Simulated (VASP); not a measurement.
# TiZn (Pm-3m) in VASP: single point with PBEsol

Aim: the single point of TiZn with PBEsol.

Program: VASP 6.6.1. These are calculated values, not measurements. Logs are shortened: lines on timing, memory, paths and dates and some standing lists are left out, and cuts for length are marked.

## 1. The cell of the first run

The structure is cubic, space group Pm-3m (No. 221). Conventional cell: a = 3.124 Å, b = 3.124 Å, c = 3.124 Å, α = 90.00°, β = 90.00°, γ = 90.00°. Ti (site symmetry m-3m) has 8 Zn at 2.71 Å and 6 Ti at 3.12 Å within 3.6 Å. Within 3.6 Å of Zn (site symmetry m-3m) lie 8 Ti at 2.71 Å and 6 Zn at 3.12 Å.

## 2. Single point, PBEsol

The input, INCAR:

```
SYSTEM = TiZn
PREC     = Accurate       ! precision mode
ENCUT    = 500            ! plane-wave cutoff, eV
EDIFF    = 1E-6           ! SCF threshold, eV
ISMEAR   = 0              ! smearing method
SIGMA    = 0.1            ! smearing width, eV
LREAL    = .False.        ! projectors in reciprocal space
LASPH    = .True.         ! aspherical terms in the spheres
NELM     = 120            ! most SCF steps
ALGO     = Normal         ! electronic algorithm
ISIF     = 2              ! what is computed and relaxed
LWAVE    = .False.        ! write WAVECAR
LCHARG   = .True.         ! write CHGCAR
GGA      = PS             ! functional
LELF     = .True.         ! ELF
LVHAR    = .True.       
NBANDS   = 19             ! bands
GGA_COMPAT= .False.
```

The input, KPOINTS:

```
regular mesh
0
Gamma
  15 15 15
  0 0 0
```

The input, POSCAR:

```
TiZn
1.0
    3.1237480000      0.0000000000      0.0000000000
    0.0000000000      3.1237480000      0.0000000000
    0.0000000000      0.0000000000      3.1237480000
Ti Zn
1 1
Direct
    0.5000000000      0.5000000000      0.5000000000
    0.0000000000      0.0000000000      0.0000000000
```

Potentials or basis: VASP PAW PBE potentials, release 64 (Ti_sv, Zn).

Launch:

```bash
> cat potpaw_PBE.64/Ti_sv/POTCAR potpaw_PBE.64/Zn/POTCAR > POTCAR
> mpirun -np 1 vasp_std > vasp.out
```

OUTCAR:

```text
SYSTEM = TiZn
   PREC = Accurate
   ENCUT = 500
   EDIFF = 1E-6
   ISMEAR = 0
   LREAL = .False.
   LASPH = .True.
   NELM = 120
   ISIF = 2
   GGA = PS

 ion  position               nearest neighbor table
   1  0.500  0.500  0.500-   2 2.71   2 2.71   2 2.71   2 2.71   2 2.71   2 2.71   2 2.71   2 2.71

   2  0.000  0.000  0.000-   1 2.71   1 2.71   1 2.71   1 2.71   1 2.71   1 2.71   1 2.71   1 2.71

  LATTYP: Found a simple cubic cell.
 ALAT       =     3.1237480000

  Lattice vectors:

 A1 = (   3.1237480000,   0.0000000000,   0.0000000000)
 A2 = (   0.0000000000,   3.1237480000,   0.0000000000)
 A3 = (   0.0000000000,   0.0000000000,   3.1237480000)

Analysis of symmetry for initial positions (statically):
=====================================================================
 Subroutine PRICEL returns:
 Original cell was already a primitive cell.

 Routine SETGRP: Setting up the symmetry group for a
 simple cubic supercell.

 Subroutine GETGRP returns: Found 48 space group operations
 (whereof 48 operations were pure point group operations)
 out of a pool of 48 trial point group operations.

The static configuration has the point symmetry O_h .

Analysis of symmetry for dynamics (positions and initial velocities):
=====================================================================
 Subroutine PRICEL returns:
 Original cell was already a primitive cell.

 Routine SETGRP: Setting up the symmetry group for a
 simple cubic supercell.

 Subroutine GETGRP returns: Found 48 space group operations
 (whereof 48 operations were pure point group operations)
 out of a pool of 48 trial point group operations.

The dynamic configuration has the point symmetry O_h .

 Subroutine INISYM returns: Found 48 space group operations
 (whereof 48 operations are pure point group operations),
 and found     1 'primitive' translations

----------------------------------------------------------------------------------------

                                     Primitive cell

  volume of cell :      30.4809

  direct lattice vectors                    reciprocal lattice vectors
     3.123748000  0.000000000  0.000000000     0.320128256  0.000000000  0.000000000
     0.000000000  3.123748000  0.000000000     0.000000000  0.320128256  0.000000000
     0.000000000  0.000000000  3.123748000     0.000000000  0.000000000  0.320128256

  length of vectors
     3.123748000  3.123748000  3.123748000     0.320128256  0.320128256  0.320128256

  position of ions in fractional coordinates (direct lattice)
     0.500000000  0.500000000  0.500000000
     0.000000000  0.000000000  0.000000000

  ion indices of the primitive-cell ions
   primitive index   ion index
                 1           1
                 2           2

----------------------------------------------------------------------------------------

 KPOINTS: regular mesh

Automatic generation of k-mesh.
 Grid dimensions read from file:
 generate k-points for:   15   15   15

 Generating k-lattice:

  Cartesian coordinates                     Fractional coordinates (reciprocal lattice)
     0.021341884  0.000000000  0.000000000     0.066666667  0.000000000  0.000000000
     0.000000000  0.021341884  0.000000000     0.000000000  0.066666667  0.000000000
     0.000000000  0.000000000  0.021341884     0.000000000  0.000000000  0.066666667

  Length of vectors
     0.021341884  0.021341884  0.021341884

  Shift w.r.t. Gamma in fractional coordinates (k-lattice)
     0.000000000  0.000000000  0.000000000

 Subroutine IBZKPT returns following result:
 ===========================================

 Found    120 irreducible k-points:

 Following reciprocal coordinates:
            Coordinates               Weight
  0.000000  0.000000  0.000000      1.000000
  0.066667  0.000000  0.000000      6.000000
  0.133333  0.000000  0.000000      6.000000
  0.200000  0.000000  0.000000      6.000000
  0.266667  0.000000  0.000000      6.000000
  0.333333  0.000000  0.000000      6.000000
[... 16 lines left out ...]
  0.266667  0.200000  0.000000     24.000000
  0.333333  0.200000  0.000000     24.000000
 [... further k-points ...]
   k-points           NKPTS =    120   k-points in BZ     NKDIM =    120   number of bands    NBANDS=     19
   number of dos      NEDOS =    301   number of ions     NIONS =      2
   total plane-waves  NPLWV =  13824
   dimension x,y,z NGX =    24 NGY =   24 NGZ =   24
   dimension x,y,z NGXF=    48 NGYF=   48 NGZF=   48
   ions per type =               1   1
   NGX,Y,Z   is equivalent  to a cutoff of  12.77, 12.77, 12.77 a.u.
   NGXF,Y,Z  is equivalent  to a cutoff of  25.55, 25.55, 25.55 a.u.
 SYSTEM =  TiZn
   PREC   = accura    normal or accurate (medium, high low for compatibility)
   ISTART =      0    job   : 0-new  1-cont  2-samecut
   ICHARG =      2    charge: 1-file 2-atom 10-const
   ISPIN  =      1    spin polarized calculation?
   LNONCOLLINEAR =      F non collinear calculations
   LSORBIT =      F    spin-orbit coupling
   LASPH  =      T    aspherical Exc in radial PAW
   ENCUT  =  500.0 eV  36.75 Ry    6.06 a.u.   5.70  5.70  5.70*2*pi/ulx,y,z
   NELM   =    120;   NELMIN=  2; NELMDL= -5     # of ELM steps
   EDIFF  = 0.1E-05   stopping-criterion for ELM
   LREAL  =      F    real-space projection
   EDIFFG = 0.1E-04   stopping-criterion for IOM
   NSW    =      0    number of steps for IOM
   IBRION =     -1    ionic relax: 0-MD 1-quasi-New 2-CG
   NFREE  =      0    steps in history (QN), initial steepest desc. (CG)
   ISIF   =      2    stress and relaxation
   ISYM   =      2    0-nonsym 1-usesym 2-fastsym
   POTIM  = 0.5000    time-step for ionic-motion
   TEBEG  =    0.0;   TEEND  =   0.0 temperature during run
   PSTRESS=    0.0 pullay stress
   NELECT =      24.0000    total number of electrons
   NUPDOWN=      -1.0000    fix difference up-down
   EMIN   =  10.00;   EMAX   =-10.00  energy-range for DOS
   EFERMI =   0.00;   METHOD = LEGACY
   ISMEAR =     0;   SIGMA  =   0.10  broadening in eV -4-tet -1-fermi 0-gaus
   EFERMI_NEDOS =   21; number of points for ismear=-14 and -15
   IALGO  =     38    algorithm
   IMIX   =      4    mixing-type and parameters
     AMIX     =   0.40;   BMIX     =  1.00
     AMIX_MAG =   1.60;   BMIX_MAG =  1.00
  volume/ion in A,a.u.               =      15.24       102.85
  Fermi-wavevector in a.u.,A,eV,Ry     =   1.511713  2.856723 31.093057  2.285275
  Thomas-Fermi vector in A             =   2.621733
   LORBIT       =      0    0 simple, 1 ext, 2 COOP (PROOUT), +10 PAW based schemes
   GGA     = PS    functional components
   LHFCALC =     F    Hartree Fock is set to
   AEXX    =    0.0000 exact exchange contribution
   IVDW    =     0    specifies the selected vdW correction
   LEPSILON=     F    determine dielectric tensor
   LRPA    =     F    only Hartree local field effects (RPA)
 non-spin polarized calculation
 Gauss-broadening in eV      SIGMA  =   0.10
  energy-cutoff  :      500.00
  volume of cell :       30.48
 maximum number of plane-waves:       792
 NGX is ok and might be reduce to    24
   NGX = 11   NGY = 11   NGZ = 11

 number of electron      23.9999966 magnetization

 Free energy of the ion-electron system (eV)
  ---------------------------------------------------
  ext. energy  EPLUGINS =         0.00000000
  ---------------------------------------------------
  free energy    TOTEN  =       -10.34384873 eV

  energy without entropy =      -10.34150985  energy(sigma->0) =      -10.34267929

 E-fermi :   6.1045     XC(G=0): -12.0207

 val. band max:        6.0979402412   @ k =   0.4667   0.4667   0.0667
 cond. band min:       6.2323110619   @ k =   0.4667   0.1333   0.1333
 fundamental gap:      0.1343708207
 Fermi energy:         6.1045170191

 k-point     1 :       0.0000    0.0000    0.0000
  band No.  band energies     occupation
      1     -50.6207      2.00000
      2     -26.8828      2.00000
      3     -26.8828      2.00000
      4     -26.8828      2.00000
      5      -2.4234      2.00000
      6      -1.2868      2.00000
[... 11 lines left out ...]
     18      12.4804      0.00000
     19      18.6988      0.00000

 k-point     2 :       0.0667    0.0000    0.0000
  band No.  band energies     occupation
      1     -50.6199      2.00000
      2     -26.8915      2.00000
      3     -26.8821      2.00000
      4     -26.8821      2.00000
      5      -2.3472      2.00000
      6      -1.2798      2.00000
[... 11 lines left out ...]
     18      12.6642      0.00000
     19      18.6432      0.00000

 k-point     3 :       0.1333    0.0000    0.0000
  band No.  band energies     occupation
      1     -50.6176      2.00000
      2     -26.9160      2.00000
      3     -26.8801      2.00000
      4     -26.8801      2.00000
      5      -2.1231      2.00000
      6      -1.2602      2.00000
[... 11 lines left out ...]
     18      13.1638      0.00000
     19      18.4812      0.00000

 k-point     4 :       0.2000    0.0000    0.0000
  band No.  band energies     occupation
      1     -50.6143      2.00000
      2     -26.9519      2.00000
      3     -26.8772      2.00000
      4     -26.8772      2.00000
      5      -1.7730      2.00000
      6      -1.2310      2.00000
[... 11 lines left out ...]
     18      13.8844      0.00000
     19      18.2316      0.00000

 k-point     5 :       0.2667    0.0000    0.0000
  band No.  band energies     occupation
      1     -50.6105      2.00000
      2     -26.9929      2.00000
      3     -26.8738      2.00000
      4     -26.8738      2.00000
      5      -1.3987      2.00000
      6      -1.1973      2.00000
[... 11 lines left out ...]
     18      14.7544      0.00000
     19      17.9324      0.00000
[... 334 lines left out ...]
      2     -27.0739      2.00000
      3     -26.8977      2.00000
      4     -26.8638      2.00000
      5      -1.1274      2.00000
      6      -1.0092      2.00000
[... 11 lines left out ...]
     18      17.2353      0.00000
     19      17.7518      0.00000

 k-point    22 :       0.2000    0.2000    0.0000
  band No.  band energies     occupation
      1     -50.6081      2.00000
      2     -26.9478      2.00000
      3     -26.9416      2.00000
      4     -26.8714      2.00000
      5      -1.3277      2.00000
      6      -1.1120      2.00000
[... 11 lines left out ...]
     18      14.9037      0.00000
     19      18.3648      0.00000

 k-point    23 :       0.2667    0.2000    0.0000
  band No.  band energies     occupation
      1     -50.6043      2.00000
      2     -26.9850      2.00000
      3     -26.9402      2.00000
      4     -26.8679      2.00000
      5      -1.2270      2.00000
      6      -1.0762      2.00000
[... 11 lines left out ...]
     18      15.5746      0.00000
     19      18.0321      0.00000

 k-point    24 :       0.3333    0.2000    0.0000
  band No.  band energies     occupation
      1     -50.6007      2.00000
      2     -27.0230      2.00000
      3     -26.9362      2.00000
      4     -26.8646      2.00000
      5      -1.1815      2.00000
      6      -1.0711      2.00000
[... 11 lines left out ...]
     18      16.3298      0.00000
     19      17.3807      0.00000

 [... further k-points ...]
[... 5 lines left out ...]
  --------------------------------------------------------------------------------------
  -------------------------------------------------------------------------------------
  Total       -0.4974057     -0.4974057     -0.4974057     -0.0000000     -0.0000000     -0.0000000
  in kB      -26.1452865    -26.1452865    -26.1452865     -0.0000000     -0.0000000     -0.0000000
  external PRESSURE =     -26.1452865 kB  Pullay stress =       0.0000000 kB

 VOLUME and BASIS-vectors are now :
 -----------------------------------------------------------------------------
  energy-cutoff  :      500.00
  volume of cell :       30.48
      direct lattice vectors                 reciprocal lattice vectors
     3.123748000  0.000000000  0.000000000     0.320128256  0.000000000  0.000000000
     0.000000000  3.123748000  0.000000000     0.000000000  0.320128256  0.000000000
     0.000000000  0.000000000  3.123748000     0.000000000  0.000000000  0.320128256

 POSITION                                       TOTAL-FORCE (eV/Angst)
 -----------------------------------------------------------------------------------
      1.56187      1.56187      1.56187         0.000000      0.000000      0.000000
      0.00000      0.00000      0.00000         0.000000      0.000000      0.000000
 -----------------------------------------------------------------------------------
    total drift:                                0.000000      0.000000     -0.000000

  FREE ENERGIE OF THE ION-ELECTRON SYSTEM (eV)
  ---------------------------------------------------
  free  energy   TOTEN  =       -10.3438487268 eV

  energy  without entropy=      -10.3415098468  energy(sigma->0) =      -10.34267929
```

Run time: 68 s. Hardware: 1 thread of Intel Xeon 8259CL, shared host; peak memory 0.19 GiB.

What came out:

* Free energy: -10.3438 eV
* Pressure: -2.6 GPa
* Band gap on the k mesh: zero (bands 12 and 13 overlap by 0.01 eV)

Caveat: the PAW data sets were made with another functional, which shifts forces and pressure a little.

The gap in the log of VASP goes by the Fermi energy; the results here count the filled bands.